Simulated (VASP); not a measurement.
# LiBH4 (P1) in VASP: a series of runs

The runs below take LiBH4 through single point, with r2SCAN+D3(BJ).

All numbers are computed with VASP 6.6.1; they aren't measurements. Logs are shortened: lines on timing, memory, paths and dates and some standing lists are left out, and cuts for length are marked.

## Step 1: Starting point

The typed cell holds 24 atoms: a = 5.398 Å, b = 7.608 Å, c = 7.608 Å, α = 41.68°, β = 69.22°, γ = 69.22°.

## Step 2: Single point, r2SCAN+D3(BJ)

Contents of POSCAR:

```
LiBH4
1.0
    0.0000000000      0.0000000000      5.3977380000
    6.5783880000     -2.7065700000      2.6988690000
    6.5783880000      2.7065700000      2.6988690000
Li B H
4 4 16
Direct
    0.0241754463     -0.0158996771      0.0062316551
    0.7447628670      0.2576354233      0.2424870991
    0.5160060086      0.4895514242      0.4941698157
    0.2574928620      0.7469872002      0.7496104466
    0.1305917715      0.8880389275      0.3558524331
    0.8664784723      0.6232426986      0.1329911995
    0.6178869830      0.3911894702      0.8625979318
    0.3643436307      0.1050025866      0.6514137269
    0.3311903279      0.8529773019      0.4149321008
    0.0672148692      0.6957219077      0.0637042618
    0.5734796366      0.2340986074      0.8828163572
    0.2052653476      0.2703816177      0.6362690694
    0.4607414517      0.3996613576      0.0138594016
    0.3499731433      0.1296751007      0.4822985318
    0.1558137402      0.0924897403      0.1284762472
    0.8903102999      0.4072038084      0.3606134745
    0.8403069569      0.3406311341      0.8982742026
    0.5758737561      0.1535124364      0.6126175030
    0.1124191734      0.7369119846      0.3560609443
    0.7022322464      0.7822028984      0.1318964220
    0.9685939915      0.8769677677      0.5210190947
    0.8283127956      0.5870579665      1.0156447017
    0.6318408473      0.5918380692      0.6305586639
    0.3547609114      0.8857492115      0.8660933371
```

Contents of INCAR.step1:

```
PREC = Accurate
ENCUT = 520
ISMEAR = -1
SIGMA = 0.05
LREAL = Auto
LASPH = T
NELM = 100
NBANDS = 38
GGA = PE
ALGO = Normal
EDIFF = 1E-4
LWAVE = T
LCHARG = F
```

Contents of INCAR.step2:

```
PREC = Accurate
ENCUT = 520
EDIFF = 1E-6
ISMEAR = -1
SIGMA = 0.05
LREAL = Auto
LASPH = T
NELM = 100
ALGO = Normal
ISIF = 2
LWAVE = F
LCHARG = F
METAGGA = R2SCAN
LMIXTAU = T
IVDW = 12
VDW_S6 = 1.0
VDW_S8 = 0.78981345
VDW_A1 = 0.49484001
VDW_A2 = 5.73083694
NBANDS = 38
ISTART = 1
```

Contents of KPOINTS:

```
regular mesh
0
Gamma
  2 2 2
```

Potentials or basis: VASP PAW PBE potentials, release 64 (Li_sv, B, H).

Started as:

```sh
> cat potpaw_PBE.64/Li_sv/POTCAR potpaw_PBE.64/B/POTCAR potpaw_PBE.64/H/POTCAR > POTCAR
> cp INCAR.step1 INCAR
> mpirun -np 1 vasp_std > vasp.out
> cp INCAR.step2 INCAR
> mpirun -np 1 vasp_std > vasp.out
```

OUTCAR:

```text
PREC = Accurate
   ENCUT = 520
   EDIFF = 1E-6
   ISMEAR = -1
   LREAL = Auto
   LASPH = T
   NELM = 100
   ISIF = 2
   METAGGA = R2SCAN
   IVDW = 12
   ISTART = 1
 IVDW          = 12

 ion  position               nearest neighbor table
   1  0.024  0.984  0.006-   8 2.34
   2  0.745  0.258  0.242-
   3  0.516  0.490  0.494-   6 2.38
   4  0.257  0.747  0.750-
   5  0.131  0.888  0.356-  15 1.18   9 1.19  19 1.19  21 1.21
   6  0.866  0.623  0.133-  10 1.16  22 1.21  16 1.21  20 1.22   3 2.38
   7  0.618  0.391  0.863-  17 1.19  11 1.19  23 1.19  13 1.19
   8  0.364  0.105  0.651-  24 1.18  14 1.18  12 1.19  18 1.19   1 2.34
   9  0.331  0.853  0.415-   5 1.19
  10  0.067  0.696  0.064-   6 1.16
  11  0.573  0.234  0.883-   7 1.19
  12  0.205  0.270  0.636-   8 1.19
  13  0.461  0.400  0.014-   7 1.19
  14  0.350  0.130  0.482-   8 1.18
[... 8 lines left out ...]
  23  0.632  0.592  0.631-   7 1.19
  24  0.355  0.886  0.866-   8 1.18

  LATTYP: Found a body centered orthorhombic cell.
 ALAT       =     5.3977380000
 B/A-ratio  =     1.0028534175
 C/A-ratio  =     2.4374610253

  Lattice vectors:

 A1 = (   6.5783880000,   2.7065700000,   2.6988690000)
 A2 = (   6.5783880000,  -2.7065700000,  -2.6988690000)
 A3 = (  -6.5783880000,   2.7065700000,  -2.6988690000)

Analysis of symmetry for initial positions (statically):
=====================================================================
 Subroutine PRICEL returns:
 Original cell was already a primitive cell.

 Routine SETGRP: Setting up the symmetry group for a
 body centered orthorhombic supercell.

 Subroutine GETGRP returns: Found  1 space group operations
 (whereof  1 operations were pure point group operations)
 out of a pool of  8 trial point group operations.

The static configuration has the point symmetry C_1 .

Analysis of symmetry for dynamics (positions and initial velocities):
=====================================================================
 Subroutine PRICEL returns:
 Original cell was already a primitive cell.

 Routine SETGRP: Setting up the symmetry group for a
 body centered orthorhombic supercell.

 Subroutine GETGRP returns: Found  1 space group operations
 (whereof  1 operations were pure point group operations)
 out of a pool of  8 trial point group operations.

The dynamic configuration has the point symmetry C_1 .

 Subroutine INISYM returns: Found  1 space group operations
 (whereof  1 operations are pure point group operations),
 and found     1 'primitive' translations

----------------------------------------------------------------------------------------

                                     Primitive cell

  volume of cell :     192.2120

  direct lattice vectors                    reciprocal lattice vectors
     0.000000000  0.000000000  5.397738000    -0.076006462  0.000000000  0.185262790
     6.578388000 -2.706570000  2.698869000     0.076006462 -0.184735662  0.000000000
     6.578388000  2.706570000  2.698869000     0.076006462  0.184735662  0.000000000

  length of vectors
     5.397738000  7.608193197  7.608193197     0.200248055  0.199760474  0.199760474

  position of ions in fractional coordinates (direct lattice)
     0.024175446  0.984100323  0.006231655
     0.744762867  0.257635423  0.242487099
     0.516006009  0.489551424  0.494169816
     0.257492862  0.746987200  0.749610447
     0.130591772  0.888038927  0.355852433
     0.866478472  0.623242699  0.132991199
[... 16 lines left out ...]
     0.631840847  0.591838069  0.630558664
     0.354760911  0.885749211  0.866093337

  ion indices of the primitive-cell ions
   primitive index   ion index
                 1           1
                 2           2
                 3           3
                 4           4
                 5           5
                 6           6
[... 16 lines left out ...]
                23          23
                24          24

----------------------------------------------------------------------------------------

 KPOINTS: regular mesh

Automatic generation of k-mesh.
 Grid dimensions read from file:
 generate k-points for:    2    2    2

 Generating k-lattice:

  Cartesian coordinates                     Fractional coordinates (reciprocal lattice)
    -0.038003231  0.000000000  0.092631395     0.500000000 -0.000000000 -0.000000000
     0.038003231 -0.092367831  0.000000000     0.000000000  0.500000000  0.000000000
     0.038003231  0.092367831  0.000000000     0.000000000  0.000000000  0.500000000

  Length of vectors
     0.100124028  0.099880237  0.099880237

  Shift w.r.t. Gamma in fractional coordinates (k-lattice)
     0.000000000  0.000000000  0.000000000

 Subroutine IBZKPT returns following result:
 ===========================================

 Found      8 irreducible k-points:

 Following reciprocal coordinates:
            Coordinates               Weight
  0.000000  0.000000  0.000000      1.000000
  0.500000  0.000000  0.000000      1.000000
  0.500000  0.500000  0.500000      1.000000
  0.000000  0.500000  0.000000      1.000000
  0.000000  0.000000  0.500000      1.000000
  0.500000  0.500000  0.000000      1.000000
  0.500000  0.000000  0.500000      1.000000
  0.000000  0.500000  0.500000      1.000000
   k-points           NKPTS =      8   k-points in BZ     NKDIM =      8   number of bands    NBANDS=     38
   number of dos      NEDOS =    301   number of ions     NIONS =     24
   total plane-waves  NPLWV = 144000
   dimension x,y,z NGX =    40 NGY =   60 NGZ =   60
   dimension x,y,z NGXF=    80 NGYF=  120 NGZF=  120
   ions per type =               4   4  16
   NGX,Y,Z   is equivalent  to a cutoff of  12.32, 13.11, 13.11 a.u.
   NGXF,Y,Z  is equivalent  to a cutoff of  24.64, 26.22, 26.22 a.u.
 SYSTEM =  unknown system
   PREC   = accura    normal or accurate (medium, high low for compatibility)
   ISTART =      1    job   : 0-new  1-cont  2-samecut
   ICHARG =      0    charge: 1-file 2-atom 10-const
   ISPIN  =      1    spin polarized calculation?
   LNONCOLLINEAR =      F non collinear calculations
   LSORBIT =      F    spin-orbit coupling
   LASPH  =      T    aspherical Exc in radial PAW
   ENCUT  =  520.0 eV  38.22 Ry    6.18 a.u.  10.04 14.15 14.15*2*pi/ulx,y,z
   NELM   =    100;   NELMIN=  2; NELMDL=  0     # of ELM steps
   EDIFF  = 0.1E-05   stopping-criterion for ELM
   LREAL  =      T    real-space projection
   EDIFFG = 0.1E-04   stopping-criterion for IOM
   NSW    =      0    number of steps for IOM
[... 5 lines left out ...]
   TEBEG  =    0.0;   TEEND  =   0.0 temperature during run
   PSTRESS=    0.0 pullay stress
   NELECT =      40.0000    total number of electrons
   NUPDOWN=      -1.0000    fix difference up-down
   EMIN   =  10.00;   EMAX   =-10.00  energy-range for DOS
   EFERMI =   0.00;   METHOD = LEGACY
   ISMEAR =    -1;   SIGMA  =   0.05  broadening in eV -4-tet -1-fermi 0-gaus
   EFERMI_NEDOS =   21; number of points for ismear=-14 and -15
   IALGO  =     38    algorithm
   IMIX   =      4    mixing-type and parameters
     AMIX     =   0.40;   BMIX     =  1.00
     AMIX_MAG =   1.60;   BMIX_MAG =  1.00
  volume/ion in A,a.u.               =       8.01        54.05
  Fermi-wavevector in a.u.,A,eV,Ry     =   0.970141  1.833300 12.805431  0.941173
  Thomas-Fermi vector in A             =   2.100251
   LORBIT       =      0    0 simple, 1 ext, 2 COOP (PROOUT), +10 PAW based schemes
   METAGGA = R2SCAN    functional components
   LHFCALC =     F    Hartree Fock is set to
   AEXX    =    0.0000 exact exchange contribution
   IVDW    =    12    specifies the selected vdW correction
   LEPSILON=     F    determine dielectric tensor
   LRPA    =     F    only Hartree local field effects (RPA)
 non-spin polarized calculation
  energy-cutoff  :      520.00
  volume of cell :      192.21
 maximum number of plane-waves:      5186
   NGX = 21   NGY = 29   NGZ = 29

 number of electron      39.9999995 magnetization

 Free energy of the ion-electron system (eV)
  ---------------------------------------------------
  ext. energy  EPLUGINS =         0.00000000
  ---------------------------------------------------
  free energy    TOTEN  =      -102.05043685 eV

  energy without entropy =     -102.05043685  energy(sigma->0) =     -102.05043685

 E-fermi :  -1.4976     XC(G=0):  -8.1592

 val. band max:       -2.6133502531   @ k =   0.5000   0.5000   0.0000
 cond. band min:       2.7233379401   @ k =   0.0000   0.5000   0.5000
 fundamental gap:      5.3366881932
 Fermi energy:        -1.4976122077

 k-point     1 :       0.0000    0.0000    0.0000
  band No.  band energies     occupation
      1     -48.0029      2.00000
      2     -47.9606      2.00000
      3     -47.7709      2.00000
      4     -47.7236      2.00000
      5     -10.9330      2.00000
      6     -10.0547      2.00000
[... 24 lines left out ...]
     31       7.1079      0.00000
     32       7.9114      0.00000

 k-point     2 :       0.5000    0.0000    0.0000
  band No.  band energies     occupation
      1     -48.0029      2.00000
      2     -47.9606      2.00000
      3     -47.7709      2.00000
      4     -47.7236      2.00000
      5     -10.2932      2.00000
      6     -10.1470      2.00000
[... 24 lines left out ...]
     31       7.9757      0.00000
     32       8.1203      0.00000

 k-point     3 :       0.5000    0.5000    0.5000
  band No.  band energies     occupation
      1     -48.0029      2.00000
      2     -47.9606      2.00000
      3     -47.7709      2.00000
      4     -47.7236      2.00000
      5     -10.2805      2.00000
      6     -10.1576      2.00000
[... 24 lines left out ...]
     31       7.7447      0.00000
     32       7.9881      0.00000

 k-point     4 :       0.0000    0.5000    0.0000
  band No.  band energies     occupation
      1     -48.0029      2.00000
      2     -47.9606      2.00000
      3     -47.7709      2.00000
      4     -47.7236      2.00000
      5     -10.3069      2.00000
      6     -10.1616      2.00000
[... 24 lines left out ...]
     31       7.6625      0.00000
     32       8.1050      0.00000

 k-point     5 :       0.0000    0.0000    0.5000
  band No.  band energies     occupation
      1     -48.0029      2.00000
      2     -47.9606      2.00000
      3     -47.7709      2.00000
      4     -47.7236      2.00000
      5     -10.3011      2.00000
      6     -10.1615      2.00000
[... 24 lines left out ...]
     31       7.7462      0.00000
     32       7.9240      0.00000

 k-point     6 :       0.5000    0.5000    0.0000
  band No.  band energies     occupation
      1     -48.0029      2.00000
      2     -47.9606      2.00000
      3     -47.7709      2.00000
      4     -47.7236      2.00000
      5     -10.1044      2.00000
      6      -9.9896      2.00000
[... 24 lines left out ...]
     31       7.3870      0.00000
     32       7.7440      0.00000

 k-point     7 :       0.5000    0.0000    0.5000
  band No.  band energies     occupation
      1     -48.0029      2.00000
      2     -47.9606      2.00000
      3     -47.7709      2.00000
      4     -47.7236      2.00000
      5     -10.1119      2.00000
      6      -9.9530      2.00000
[... 24 lines left out ...]
     31       7.5781      0.00000
     32       7.7726      0.00000

 k-point     8 :       0.0000    0.5000    0.5000
  band No.  band energies     occupation
      1     -48.0029      2.00000
      2     -47.9606      2.00000
      3     -47.7709      2.00000
      4     -47.7236      2.00000
      5     -10.6684      2.00000
      6     -10.4291      2.00000
[... 24 lines left out ...]
     31       8.4111      0.00000
     32       8.5333      0.00000
 [bands above 32 left out]

------------------------ aborting loop because EDIFF is reached ----------------------------------------

 Edisp (eV)   -0.95186

 E8    (eV) :    -0.2123

  FORCE on cell =-STRESS in cart. coord.  units (eV):
  Direction    XX          YY          ZZ          XY          YZ          ZX
  --------------------------------------------------------------------------------------
  -------------------------------------------------------------------------------------
  Total      -1.10597     4.64737     5.74364    -1.06940    -0.21630    -1.08032
  in kB      -9.21878    38.73803    47.87596    -8.91395    -1.80299    -9.00495
  external pressure =       25.80 kB  Pullay stress =        0.00 kB

 VOLUME and BASIS-vectors are now :
 -----------------------------------------------------------------------------
  energy-cutoff  :      520.00
  volume of cell :      192.21
      direct lattice vectors                 reciprocal lattice vectors
     0.000000000  0.000000000  5.397738000    -0.076006462  0.000000000  0.185262790
     6.578388000 -2.706570000  2.698869000     0.076006462 -0.184735662  0.000000000
     6.578388000  2.706570000  2.698869000     0.076006462  0.184735662  0.000000000

 POSITION                                       TOTAL-FORCE (eV/Angst)
 -----------------------------------------------------------------------------------
      6.51479     -2.64667      2.80327         0.343649     -0.212871     -0.134937
      3.29000     -0.04100      5.36980        -0.153354      0.310656      0.005855
      6.47130      0.01250      5.44020         0.318376      0.034923     -0.022661
      9.84520      0.00710      5.42900        -0.047121     -0.098008     -0.031115
      8.18280     -1.44040      4.06200         0.478850      0.079459      0.429561
      4.97480     -1.32690      6.71800         0.502288      1.047462     -0.629505
[... 16 lines left out ...]
      8.04140      0.10480      6.70960         0.520168     -0.623657     -0.033775
     11.52430     -0.05320      6.64290        -0.043842      0.632680      0.083928
 -----------------------------------------------------------------------------------
    total drift:                                0.001502      0.019776     -0.020658

  FREE ENERGIE OF THE ION-ELECTRON SYSTEM (eV)
  ---------------------------------------------------
  free  energy   TOTEN  =      -103.0022995382 eV

  energy  without entropy=     -103.0022995381  energy(sigma->0) =     -103.00229954
```

Wall time 12 min (1 thread of Intel Xeon Platinum 8488C (Sapphire Rapids), shared host); peak memory 0.44 GiB.

Results:

| Quantity | Value |
| --- | --- |
| Free energy | -103.0023 eV |
| Largest force | 1.321 eV/Å |
| Band gap on the k mesh | 5.34 eV, indirect (least direct gap 5.55 eV) |
| Dispersion energy per atom | -0.040 eV |

Forces in eV/Å, atoms in the order of the input:
```
Li   0.344 -0.213 -0.135
Li  -0.153  0.311  0.006
Li   0.318  0.035 -0.023
Li  -0.047 -0.098 -0.031
B    0.479  0.079  0.430
B    0.502  1.047 -0.630
B   -0.646 -0.195  0.298
B    0.294 -0.565  0.767
H   -0.649  0.234  0.668
H   -0.686 -0.295  1.025
H   -0.389  0.571 -0.307
H    0.446 -0.051 -0.591
H    0.501  0.013 -0.364
H   -0.718 -0.278 -0.456
H    0.582 -0.821 -0.267
H    0.100  0.145 -0.092
H    0.033  0.316  0.559
H   -0.318  0.004  0.627
H   -0.476  0.867 -0.144
H   -0.155 -0.027 -0.554
H    0.174 -0.358 -0.834
H   -0.012 -0.730 -0.004
H    0.520 -0.624 -0.034
H   -0.044  0.633  0.084
```

Caveat: the k mesh is coarse (spacing up to 0.63 Å⁻¹), so the values aren't converged; the cutoff is under 1.25 times the usual one of these potentials, so pressure, stress and relaxed cells hold a basis-set (Pulay) error; the PAW data sets were made with another functional, which shifts forces and pressure a little. A k mesh can miss the band edges.

(Part 1 of 2 ends here.)
